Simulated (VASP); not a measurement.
# Sr3La in VASP: notebook

Runs on Sr3La. Level: PBEsol. Tasks: single point.

Everything below comes from runs of VASP 6.6.1. Logs are shortened: lines on timing, memory, paths and dates and some standing lists are left out, and cuts for length are marked.

**1. The cell of the first run**

Symmetry: Fm-3m, No. 225, cubic system. The conventional cell has a = 9.172 Å, b = 9.172 Å, c = 9.172 Å, α = 90.00°, β = 90.00°, γ = 90.00°. Sr (site symmetry -43m) has 10 Sr at 3.97 to 4.59 Å and 4 La at 3.97 Å within 5.2 Å. Within 5.2 Å of Sr (site symmetry m-3m) lie 8 Sr at 3.97 Å and 6 La at 4.59 Å. Within 5.2 Å of La (site symmetry m-3m) lie 14 Sr at 3.97 to 4.59 Å.

**2. Single point, PBEsol**

Contents of INCAR:

```
SYSTEM = Sr3La
ALGO = Normal
EDIFF = 1E-7
ENCUT = 520
GGA = PS
ISIF = 2
ISMEAR = 0
LASPH = .TRUE.
LCHARG = .FALSE.
LREAL = .FALSE.
LWAVE = .FALSE.
NBANDS = 28
NELM = 60
PREC = Accurate
SIGMA = 0.15
```

Contents of KPOINTS:

```
k-points
0
G
  4 4 4
  0 0 0
```

Contents of POSCAR:

```
Sr3La
1.0
    0.0000000000      4.5862120000      4.5862120000
    4.5862120000      0.0000000000      4.5862120000
    4.5862120000      4.5862120000      0.0000000000
Sr La
3 1
Direct
    0.2500000000      0.2500000000      0.2500000000
    0.7500000000      0.7500000000      0.7500000000
    0.5000000000      0.5000000000      0.5000000000
    0.0000000000      0.0000000000      0.0000000000
```

Potentials or basis: VASP PAW PBE potentials, release 64 (Sr_sv, La).

On the command line:

```console
> cat potpaw_PBE.64/Sr_sv/POTCAR potpaw_PBE.64/La/POTCAR > POTCAR
> mpirun -np 1 vasp_std > vasp.out
```

OUTCAR:

```text
SYSTEM = Sr3La
   EDIFF = 1E-7
   ENCUT = 520
   GGA = PS
   ISIF = 2
   ISMEAR = 0
   LASPH = .TRUE.
   LREAL = .FALSE.
   NELM = 60
   PREC = Accurate

 ion  position               nearest neighbor table
   1  0.250  0.250  0.250-   4 3.97   4 3.97   4 3.97   3 3.97   4 3.97   3 3.97   3 3.97   3 3.97
                             2 4.59   2 4.59   2 4.59   2 4.59   2 4.59   2 4.59
   2  0.750  0.750  0.750-   3 3.97   3 3.97   3 3.97   3 3.97   4 3.97   4 3.97   4 3.97   4 3.97
                             1 4.59   1 4.59   1 4.59   1 4.59   1 4.59   1 4.59
   3  0.500  0.500  0.500-   1 3.97   1 3.97   1 3.97   1 3.97   2 3.97   2 3.97   2 3.97   2 3.97

   4  0.000  0.000  0.000-   2 3.97   2 3.97   2 3.97   1 3.97   2 3.97   1 3.97   1 3.97   1 3.97

  LATTYP: Found a face centered cubic cell.
 ALAT       =     9.1724240000

  Lattice vectors:

 A1 = (   0.0000000000,   4.5862120000,   4.5862120000)
 A2 = (   4.5862120000,   0.0000000000,   4.5862120000)
 A3 = (   4.5862120000,   4.5862120000,   0.0000000000)

Analysis of symmetry for initial positions (statically):
=====================================================================
 Subroutine PRICEL returns:
 Original cell was already a primitive cell.

 Routine SETGRP: Setting up the symmetry group for a
 face centered cubic supercell.

 Subroutine GETGRP returns: Found 48 space group operations
 (whereof 48 operations were pure point group operations)
 out of a pool of 48 trial point group operations.

The static configuration has the point symmetry O_h .

Analysis of symmetry for dynamics (positions and initial velocities):
=====================================================================
 Subroutine PRICEL returns:
 Original cell was already a primitive cell.

 Routine SETGRP: Setting up the symmetry group for a
 face centered cubic supercell.

 Subroutine GETGRP returns: Found 48 space group operations
 (whereof 48 operations were pure point group operations)
 out of a pool of 48 trial point group operations.

The dynamic configuration has the point symmetry O_h .

 Subroutine INISYM returns: Found 48 space group operations
 (whereof 48 operations are pure point group operations),
 and found     1 'primitive' translations

----------------------------------------------------------------------------------------

                                     Primitive cell

  volume of cell :     192.9267

[... 74 lines left out ...]
   NELM   =     60;   NELMIN=  2; NELMDL= -5     # of ELM steps
   EDIFF  = 0.1E-06   stopping-criterion for ELM
   LREAL  =      F    real-space projection
   EDIFFG = 0.1E-05   stopping-criterion for IOM
   NSW    =      0    number of steps for IOM
   IBRION =     -1    ionic relax: 0-MD 1-quasi-New 2-CG
   NFREE  =      0    steps in history (QN), initial steepest desc. (CG)
   ISIF   =      2    stress and relaxation
   ISYM   =      2    0-nonsym 1-usesym 2-fastsym
   POTIM  = 0.5000    time-step for ionic-motion
   TEBEG  =    0.0;   TEEND  =   0.0 temperature during run
   PSTRESS=    0.0 pullay stress
   NELECT =      41.0000    total number of electrons
   NUPDOWN=      -1.0000    fix difference up-down
   EMIN   =  10.00;   EMAX   =-10.00  energy-range for DOS
   EFERMI =   0.00;   METHOD = LEGACY
   ISMEAR =     0;   SIGMA  =   0.15  broadening in eV -4-tet -1-fermi 0-gaus
   EFERMI_NEDOS =   21; number of points for ismear=-14 and -15
   IALGO  =     38    algorithm
   IMIX   =      4    mixing-type and parameters
     AMIX     =   0.40;   BMIX     =  1.00
     AMIX_MAG =   1.60;   BMIX_MAG =  1.00
  volume/ion in A,a.u.               =      48.23       325.48
  Fermi-wavevector in a.u.,A,eV,Ry     =   0.976949  1.846166 12.985806  0.954430
  Thomas-Fermi vector in A             =   2.107608
   LORBIT       =      0    0 simple, 1 ext, 2 COOP (PROOUT), +10 PAW based schemes
   GGA     = PS    functional components
   LHFCALC =     F    Hartree Fock is set to
   AEXX    =    0.0000 exact exchange contribution
   IVDW    =     0    specifies the selected vdW correction
   LEPSILON=     F    determine dielectric tensor
   LRPA    =     F    only Hartree local field effects (RPA)
 non-spin polarized calculation
 Gauss-broadening in eV      SIGMA  =   0.15
  energy-cutoff  :      520.00
  volume of cell :      192.93
 maximum number of plane-waves:      5218
   NGX = 25   NGY = 25   NGZ = 25

 number of electron      41.0000001 magnetization

 Free energy of the ion-electron system (eV)
  ---------------------------------------------------
  ext. energy  EPLUGINS =         0.00000000
  ---------------------------------------------------
  free energy    TOTEN  =       -10.24082885 eV

  energy without entropy =      -10.16354182  energy(sigma->0) =      -10.20218533

 E-fermi :   2.7582     XC(G=0):  -8.0570

 val. band max:        2.7264159209   @ k =   0.0000   0.0000   0.0000
 cond. band min:       2.7952242844   @ k =   0.5000   0.2500   0.0000
 fundamental gap:      0.0688083635
 Fermi energy:         2.7581739630

 k-point     1 :       0.0000    0.0000    0.0000
  band No.  band energies     occupation
      1     -33.3675      2.00000
      2     -33.2351      2.00000
      3     -33.2318      2.00000
      4     -30.9090      2.00000
      5     -15.4204      2.00000
      6     -15.4204      2.00000
[... 237 lines left out ...]
     27       3.6548      0.00000
     28       3.7124      0.00000

------------------------ aborting loop because EDIFF is reached ----------------------------------------

  FORCE on cell =-STRESS in cart. coord.  units (eV):
  Direction    XX          YY          ZZ          XY          YZ          ZX
  --------------------------------------------------------------------------------------
  -------------------------------------------------------------------------------------
  Total       -0.8960422     -0.8960422     -0.8960422      0.0000000      0.0000000     -0.0000000
  in kB       -7.4412636     -7.4412636     -7.4412636      0.0000000      0.0000000     -0.0000000
  external PRESSURE =      -7.4412636 kB  Pullay stress =       0.0000000 kB

 VOLUME and BASIS-vectors are now :
 -----------------------------------------------------------------------------
  energy-cutoff  :      520.00
  volume of cell :      192.93
      direct lattice vectors                 reciprocal lattice vectors
     0.000000000  4.586212000  4.586212000    -0.109022435  0.109022435  0.109022435
     4.586212000  0.000000000  4.586212000     0.109022435 -0.109022435  0.109022435
     4.586212000  4.586212000  0.000000000     0.109022435  0.109022435 -0.109022435

 POSITION                                       TOTAL-FORCE (eV/Angst)
 -----------------------------------------------------------------------------------
      2.29311      2.29311      2.29311        -0.000000     -0.000000     -0.000000
      6.87932      6.87932      6.87932         0.000000      0.000000      0.000000
      4.58621      4.58621      4.58621         0.000000      0.000000     -0.000000
      0.00000      0.00000      0.00000         0.000000      0.000000     -0.000000
 -----------------------------------------------------------------------------------
    total drift:                               -0.000000     -0.000000     -0.000000

  FREE ENERGIE OF THE ION-ELECTRON SYSTEM (eV)
  ---------------------------------------------------
  free  energy   TOTEN  =       -10.2408288461 eV

  energy  without entropy=      -10.1635418156  energy(sigma->0) =      -10.20218533
```

OSZICAR:

```text
N       E                     dE             d eps       ncg     rms          rms(c)
DAV:   1     0.502691433903E+03    0.50269E+03   -0.15508E+04   448   0.147E+03
DAV:   2     0.635411128415E+02   -0.43915E+03   -0.42352E+03   560   0.344E+02
DAV:   3    -0.309069182804E+01   -0.66632E+02   -0.64984E+02   704   0.150E+02
DAV:   4    -0.947099166527E+01   -0.63803E+01   -0.61709E+01   716   0.388E+01
DAV:   5    -0.102552087034E+02   -0.78422E+00   -0.77711E+00   864   0.108E+01    0.214E+01
DAV:   6    -0.102456008569E+02    0.96078E-02   -0.93020E-01   680   0.402E+00    0.135E+01
DAV:   7    -0.102404776767E+02    0.51232E-02   -0.16742E-01   832   0.269E+00    0.101E+00
DAV:   8    -0.102403644608E+02    0.11322E-03   -0.19821E-02   688   0.607E-01    0.266E-01
DAV:   9    -0.102407708011E+02   -0.40634E-03   -0.16974E-03   824   0.252E-01    0.957E-02
DAV:  10    -0.102408113346E+02   -0.40533E-04   -0.15631E-04   688   0.608E-02    0.384E-02
DAV:  11    -0.102408256734E+02   -0.14339E-04   -0.46947E-05   696   0.401E-02    0.104E-02
DAV:  12    -0.102408280762E+02   -0.24028E-05   -0.12326E-05   776   0.164E-02    0.766E-03
DAV:  13    -0.102408285881E+02   -0.51190E-06   -0.38815E-06   656   0.955E-03    0.306E-03
DAV:  14    -0.102408288006E+02   -0.21249E-06   -0.13223E-06   648   0.429E-03    0.148E-03
DAV:  15    -0.102408288461E+02   -0.45477E-07   -0.31114E-07   616   0.271E-03
   1 F= -.10240829E+02 E0= -.10202185E+02  d E =-.772870E-01
```

Run time: 69 s. Hardware: 1 thread of Intel Xeon Platinum 8259CL at 2.50GHz (Skylake/Cascade Lake), shared host; peak memory 0.34 GiB.

What came out:

| Quantity | Value |
| --- | --- |
| Free energy | -10.2408 eV |
| Pressure | -0.7 GPa |
| Band gap on the k mesh | zero (an odd number of electrons rules out a gap without spin polarisation) |

Caveat: the PAW data sets were made with another functional, which shifts forces and pressure a little; spin-orbit coupling is left out, which moves the levels of the heavy elements.

**3. Single point, PBEsol**

Contents of INCAR:

```
PREC = Accurate
ENCUT = 520
EDIFF = 1E-6
ISMEAR = 0
SIGMA = 0.15
LREAL = F
LASPH = T
NELM = 80
ALGO = Normal
ISIF = 2
LWAVE = F
LCHARG = F
GGA = PS
NBANDS = 28
```

Contents of KPOINTS:

```
Automatic mesh
0
Gamma
  4 4 4
```

POSCAR: that of step 2 with these lines changed.

```diff
@@ -11,2 +11,2 @@
     0.5000000000      0.5000000000      0.5000000000
-    0.0000000000      0.0000000000      0.0000000000
+   -0.0054511218      0.0054511218     -0.0054511218
```

Potentials or basis: VASP PAW PBE potentials, release 64 (Sr_sv, La).

On the command line:

```console
> cat potpaw_PBE.64/Sr_sv/POTCAR potpaw_PBE.64/La/POTCAR > POTCAR
> mpirun -np 1 vasp_std > vasp.out
```

OUTCAR:

```text
PREC = Accurate
   ENCUT = 520
   EDIFF = 1E-6
   ISMEAR = 0
   LREAL = F
   LASPH = T
   NELM = 80
   ISIF = 2
   GGA = PS

 ion  position               nearest neighbor table
   1  0.250  0.250  0.250-   4 3.94   4 3.94   3 3.97   3 3.97   3 3.97   3 3.97   4 4.00   4 4.00
                             2 4.59   2 4.59   2 4.59   2 4.59   2 4.59   2 4.59
   2  0.750  0.750  0.750-   4 3.94   4 3.94   3 3.97   3 3.97   3 3.97   3 3.97   4 4.00   4 4.00
                             1 4.59   1 4.59   1 4.59   1 4.59   1 4.59   1 4.59
   3  0.500  0.500  0.500-   1 3.97   1 3.97   1 3.97   1 3.97   2 3.97   2 3.97   2 3.97   2 3.97

   4  0.995  0.005  0.995-   2 3.94   2 3.94   1 3.94   1 3.94   2 4.00   2 4.00   1 4.00   1 4.00

  LATTYP: Found a face centered cubic cell.
 ALAT       =     9.1724240000

  Lattice vectors:

 A1 = (   0.0000000000,   4.5862120000,   4.5862120000)
 A2 = (   4.5862120000,   0.0000000000,   4.5862120000)
 A3 = (   4.5862120000,   4.5862120000,   0.0000000000)

Analysis of symmetry for initial positions (statically):
=====================================================================
 Subroutine PRICEL returns:
[... 163 lines left out ...]
 E-fermi :   2.7578     XC(G=0):  -8.0569

 val. band max:        2.7265996850   @ k =   0.0000   0.0000   0.0000
 cond. band min:       2.7941633710   @ k =   0.2500   0.0000   0.5000
 fundamental gap:      0.0675636859
 Fermi energy:         2.7577993780

 k-point     1 :       0.0000    0.0000    0.0000
  band No.  band energies     occupation
      1     -33.3676      2.00000
      2     -33.2354      2.00000
      3     -33.2321      2.00000
      4     -30.9087      2.00000
      5     -15.4206      2.00000
      6     -15.4205      2.00000
[... 392 lines left out ...]
     27       3.6567      0.00000
     28       3.7051      0.00000

------------------------ aborting loop because EDIFF is reached ----------------------------------------

  FORCE on cell =-STRESS in cart. coord.  units (eV):
  Direction    XX          YY          ZZ          XY          YZ          ZX
  --------------------------------------------------------------------------------------
  -------------------------------------------------------------------------------------
  Total       -0.8911786     -0.8911719     -0.8911786      0.0000000      0.0000000     -0.0000000
  in kB       -7.4008731     -7.4008175     -7.4008731      0.0000000      0.0000000     -0.0000000
  external PRESSURE =      -7.4008546 kB  Pullay stress =       0.0000000 kB

 VOLUME and BASIS-vectors are now :
 -----------------------------------------------------------------------------
  energy-cutoff  :      520.00
  volume of cell :      192.93
      direct lattice vectors                 reciprocal lattice vectors
     0.000000000  4.586212000  4.586212000    -0.109022435  0.109022435  0.109022435
     4.586212000  0.000000000  4.586212000     0.109022435 -0.109022435  0.109022435
     4.586212000  4.586212000  0.000000000     0.109022435  0.109022435 -0.109022435

 POSITION                                       TOTAL-FORCE (eV/Angst)
 -----------------------------------------------------------------------------------
      2.29311      2.29311      2.29311        -0.000000     -0.046086     -0.000000
      6.87932      6.87932      6.87932         0.000000     -0.046086      0.000000
      4.58621      4.58621      4.58621         0.000000     -0.002695      0.000000
      4.58621      9.12242      4.58621         0.000000      0.094867      0.000000
 -----------------------------------------------------------------------------------
    total drift:                                0.000000      0.000036      0.000000

  FREE ENERGIE OF THE ION-ELECTRON SYSTEM (eV)
  ---------------------------------------------------
  free  energy   TOTEN  =       -10.2384514095 eV

  energy  without entropy=      -10.1612372923  energy(sigma->0) =      -10.19984435
```

It took 1.7 min on 1 thread of Intel Xeon Platinum 8259CL at 2.50GHz (Skylake/Cascade Lake), shared host; peak memory 0.35 GiB.

What came out:

```
Free energy            : -10.2385 eV
Pressure               : -0.7 GPa
Largest force          : 0.095 eV/Å
Band gap on the k mesh : zero (an odd number of electrons rules out a gap without spin polarisation)
```

Forces on the atoms (eV/Å):
```
Sr   0.000 -0.046  0.000
Sr   0.000 -0.046  0.000
Sr   0.000 -0.003  0.000
La   0.000  0.095  0.000
```

Caveat: the PAW data sets were made with another functional, which shifts forces and pressure a little; spin-orbit coupling is left out, which moves the levels of the heavy elements.

(Part 1 of 2 ends here.)

The gap in the log of VASP goes by the Fermi energy; the results here count the filled bands.